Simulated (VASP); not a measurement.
# K3NaH4 (Pm-3m) in VASP: single point with PBEsol

Aim: the single point of K3NaH4 with PBEsol.

All numbers are computed with VASP 6.6.1; they aren't measurements. Logs are shortened: lines on timing, memory, paths and dates and some standing lists are left out, and cuts for length are marked.

## Step 1: The cell of the first run

Symmetry: Pm-3m, No. 221, cubic system. Conventional cell: a = 5.523 Å, b = 5.523 Å, c = 5.523 Å, α = 90.00°, β = 90.00°, γ = 90.00°. Within 3.6 Å of K (site symmetry 4/mmm) lie 6 H at 2.76 Å. K (site symmetry 4/mmm) has 6 H at 2.76 Å within 3.6 Å. Within 3.6 Å of Na (site symmetry m-3m) lie 6 H at 2.76 Å. H (site symmetry m-3m) has 6 K at 2.76 Å within 3.6 Å. H (site symmetry 4/mmm) has 4 K at 2.76 Å and 2 Na at 2.76 Å within 3.6 Å. Within 3.6 Å of H (site symmetry 4/mmm) lie 4 K at 2.76 Å and 2 Na at 2.76 Å.

## Step 2: Single point, PBEsol

The input, INCAR:

```
SYSTEM = K3NaH4
PREC = Accurate ; ENCUT = 500
EDIFF = 1E-6 ; ISMEAR = 0
SIGMA = 0.05 ; LREAL = .False.
LASPH = .True. ; NELM = 120
ALGO = Normal ; ISIF = 2
LWAVE = .False. ; LCHARG = .True.
GGA = PS ; LELF = .True.
LVHAR = .True. ; NBANDS = 52
GGA_COMPAT = .False.
```

The input, KPOINTS:

```
regular mesh
0
Gamma
  1 2 2
  0 0 0
```

The input, POSCAR:

```
K3NaH4
1.0
   11.0469820000      0.0000000000      0.0000000000
    0.0000000000      5.5234910000      0.0000000000
    0.0000000000      0.0000000000      5.5234910000
K Na H
6 2 8
Direct
    0.0000000000      0.0000000000      0.5000000000
    0.0000000000      0.5000000000      0.0000000000
    0.2500000000      0.0000000000      0.0000000000
    0.5000000000      0.0000000000      0.5000000000
    0.5000000000      0.5000000000      0.0000000000
    0.7500000000      0.0000000000      0.0000000000
    0.2500000000      0.5000000000      0.5000000000
    0.7500000000      0.5000000000      0.5000000000
    0.0000000000      0.0000000000      0.0000000000
    0.2500000000      0.5000000000      0.0000000000
    0.2500000000      0.0000000000      0.5000000000
    0.0000000000      0.5000000000      0.5000000000
    0.5000000000      0.0000000000      0.0000000000
    0.7500000000      0.5000000000      0.0000000000
    0.7500000000      0.0000000000      0.5000000000
    0.5000000000      0.5000000000      0.5000000000
```

Potentials or basis: VASP PAW PBE potentials, release 64 (K_sv, Na_pv, H).

Command:

```sh
$ cat potpaw_PBE.64/K_sv/POTCAR potpaw_PBE.64/Na_pv/POTCAR potpaw_PBE.64/H/POTCAR > POTCAR
$ mpirun -np 1 vasp_std > vasp.out
```

OUTCAR:

```text
SYSTEM = K3NaH4
   PREC = Accurate
   ENCUT = 500
   EDIFF = 1E-6
   ISMEAR = 0
   LREAL = .False.
   LASPH = .True.
   NELM = 120
   ISIF = 2
   GGA = PS

 ion  position               nearest neighbor table
   1  0.000  0.000  0.500-
   2  0.000  0.500  0.000-
   3  0.250  0.000  0.000-
   4  0.500  0.000  0.500-
   5  0.500  0.500  0.000-
   6  0.750  0.000  0.000-
[... 8 lines left out ...]
  15  0.750  0.000  0.500-
  16  0.500  0.500  0.500-

  LATTYP: Found a simple tetragonal cell.
 ALAT       =     5.5234910000
 C/A-ratio  =     2.0000000000

  Lattice vectors:

 A1 = (   0.0000000000,   5.5234910000,   0.0000000000)
 A2 = (   0.0000000000,   0.0000000000,   5.5234910000)
 A3 = (  11.0469820000,   0.0000000000,   0.0000000000)

Analysis of symmetry for initial positions (statically):
=====================================================================
 Subroutine PRICEL returns following result:

  LATTYP: Found a simple cubic cell.
 ALAT       =     5.5234910000

  Lattice vectors:

 A1 = (   5.5234910000,   0.0000000000,   0.0000000000)
 A2 = (   0.0000000000,   5.5234910000,   0.0000000000)
 A3 = (   0.0000000000,   0.0000000000,   5.5234910000)

   2 primitive cells build up your supercell.

 Routine SETGRP: Setting up the symmetry group for a
 simple tetragonal supercell.

 Subroutine GETGRP returns: Found 16 space group operations
 (whereof 16 operations were pure point group operations)
 out of a pool of 16 trial point group operations.

The static configuration has the point symmetry D_4h.

Analysis of symmetry for dynamics (positions and initial velocities):
=====================================================================
 Subroutine PRICEL returns following result:

  LATTYP: Found a simple cubic cell.
 ALAT       =     5.5234910000

  Lattice vectors:

 A1 = (   5.5234910000,   0.0000000000,   0.0000000000)
 A2 = (   0.0000000000,   5.5234910000,   0.0000000000)
 A3 = (   0.0000000000,   0.0000000000,   5.5234910000)

   2 primitive cells build up your supercell.

 Routine SETGRP: Setting up the symmetry group for a
 simple tetragonal supercell.
[... 92 lines left out ...]
   LASPH  =      T    aspherical Exc in radial PAW
   ENCUT  =  500.0 eV  36.75 Ry    6.06 a.u.  20.14 10.07 10.07*2*pi/ulx,y,z
   NELM   =    120;   NELMIN=  2; NELMDL= -5     # of ELM steps
   EDIFF  = 0.1E-05   stopping-criterion for ELM
   LREAL  =      F    real-space projection
   EDIFFG = 0.1E-04   stopping-criterion for IOM
   NSW    =      0    number of steps for IOM
   IBRION =     -1    ionic relax: 0-MD 1-quasi-New 2-CG
   NFREE  =      0    steps in history (QN), initial steepest desc. (CG)
   ISIF   =      2    stress and relaxation
   ISYM   =      2    0-nonsym 1-usesym 2-fastsym
   POTIM  = 0.5000    time-step for ionic-motion
   TEBEG  =    0.0;   TEEND  =   0.0 temperature during run
   PSTRESS=    0.0 pullay stress
   NELECT =      76.0000    total number of electrons
   NUPDOWN=      -1.0000    fix difference up-down
   EMIN   =  10.00;   EMAX   =-10.00  energy-range for DOS
   EFERMI =   0.00;   METHOD = LEGACY
   ISMEAR =     0;   SIGMA  =   0.05  broadening in eV -4-tet -1-fermi 0-gaus
   EFERMI_NEDOS =   21; number of points for ismear=-14 and -15
   IALGO  =     38    algorithm
   IMIX   =      4    mixing-type and parameters
     AMIX     =   0.40;   BMIX     =  1.00
     AMIX_MAG =   1.60;   BMIX_MAG =  1.00
  volume/ion in A,a.u.               =      21.06       142.15
  Fermi-wavevector in a.u.,A,eV,Ry     =   0.996450  1.883018 13.509409  0.992914
  Thomas-Fermi vector in A             =   2.128540
   LORBIT       =      0    0 simple, 1 ext, 2 COOP (PROOUT), +10 PAW based schemes
   GGA     = PS    functional components
   LHFCALC =     F    Hartree Fock is set to
   AEXX    =    0.0000 exact exchange contribution
   IVDW    =     0    specifies the selected vdW correction
   LEPSILON=     F    determine dielectric tensor
   LRPA    =     F    only Hartree local field effects (RPA)
 non-spin polarized calculation
 Gauss-broadening in eV      SIGMA  =   0.05
  energy-cutoff  :      500.00
  volume of cell :      337.03
 maximum number of plane-waves:      8629
 NGX is ok and might be reduce to    84
   NGX = 41   NGY = 21   NGZ = 21

 number of electron      76.0000021 magnetization

 Free energy of the ion-electron system (eV)
  ---------------------------------------------------
  ext. energy  EPLUGINS =         0.00000000
  ---------------------------------------------------
  free energy    TOTEN  =       -38.51259931 eV

  energy without entropy =      -38.51259931  energy(sigma->0) =      -38.51259931

 E-fermi :  -1.1237     XC(G=0):  -7.3883

 val. band max:       -1.4404193917   @ k =   0.0000   0.5000   0.5000
 cond. band min:       0.6576562689   @ k =   0.0000   0.5000   0.5000
 fundamental gap:      2.0980756607
 Fermi energy:        -1.1237186614

 k-point     1 :       0.0000    0.0000    0.0000
  band No.  band energies     occupation
      1     -30.3009      2.00000
      2     -30.2852      2.00000
      3     -30.2697      2.00000
      4     -30.2544      2.00000
      5     -30.2544      2.00000
      6     -30.2542      2.00000
[... 148 lines left out ...]
     49       4.6452      0.00000
     50       4.6452      0.00000
 [bands above 50 left out]

------------------------ aborting loop because EDIFF is reached ----------------------------------------

  FORCE on cell =-STRESS in cart. coord.  units (eV):
  Direction    XX          YY          ZZ          XY          YZ          ZX
  --------------------------------------------------------------------------------------
  -------------------------------------------------------------------------------------
  Total       -1.0576157     -1.0553596     -1.0553596     -0.0000000      0.0000000      0.0000000
  in kB       -5.0276788     -5.0169537     -5.0169537     -0.0000000      0.0000000      0.0000000
  external PRESSURE =      -5.0205287 kB  Pullay stress =       0.0000000 kB

 VOLUME and BASIS-vectors are now :
 -----------------------------------------------------------------------------
  energy-cutoff  :      500.00
  volume of cell :      337.03
      direct lattice vectors                 reciprocal lattice vectors
    11.046982000  0.000000000  0.000000000     0.090522461  0.000000000  0.000000000
     0.000000000  5.523491000  0.000000000     0.000000000  0.181044922  0.000000000
     0.000000000  0.000000000  5.523491000     0.000000000  0.000000000  0.181044922

 POSITION                                       TOTAL-FORCE (eV/Angst)
 -----------------------------------------------------------------------------------
      0.00000      0.00000      2.76175        -0.000000      0.000000     -0.000000
      0.00000      2.76175      0.00000        -0.000000      0.000000     -0.000000
      2.76175      0.00000      0.00000        -0.000000      0.000000     -0.000000
      5.52349      0.00000      2.76175        -0.000000     -0.000000      0.000000
      5.52349      2.76175      0.00000        -0.000000      0.000000     -0.000000
      8.28524      0.00000      0.00000         0.000000      0.000000     -0.000000
[... 8 lines left out ...]
      8.28524      0.00000      2.76175        -0.000000      0.000000     -0.000000
      5.52349      2.76175      2.76175        -0.000000     -0.000000     -0.000000
 -----------------------------------------------------------------------------------
    total drift:                                0.000000     -0.000000     -0.000000

  FREE ENERGIE OF THE ION-ELECTRON SYSTEM (eV)
  ---------------------------------------------------
  free  energy   TOTEN  =       -38.5125993087 eV

  energy  without entropy=      -38.5125993087  energy(sigma->0) =      -38.51259931
```

Wall time 40 s (1 thread of Intel Xeon 6975P-C (Granite Rapids), shared host); peak memory 0.34 GiB.

What came out:

```yaml
Free_energy: -38.5126 eV
Pressure: -0.5 GPa
Band_gap_on_the_k_mesh: 2.10 eV
```

Levels at points of the mesh, in eV from the valence-band top:
```
           k point  band 34  band 35  band 36  band 37  band 38  band 39  band 40  band 41  band 42  band 43
(0.00, 0.00, 0.00)    -0.68    -0.51    -0.51    -0.38    -0.17     4.54     4.54     4.73     4.73     4.73
(0.00, 0.50, 0.00)    -0.78    -0.63    -0.40    -0.38    -0.17     3.78     4.54     4.54     4.54     4.54
(0.00, 0.50, 0.50)    -0.40    -0.38    -0.38    -0.38     0.00     2.10     3.46     3.46     3.46     3.78
```

Caveat: the k points lie up to 0.57 Å⁻¹ apart; the PAW data sets were made with another functional, which shifts forces and pressure a little. A k mesh can miss the band edges.
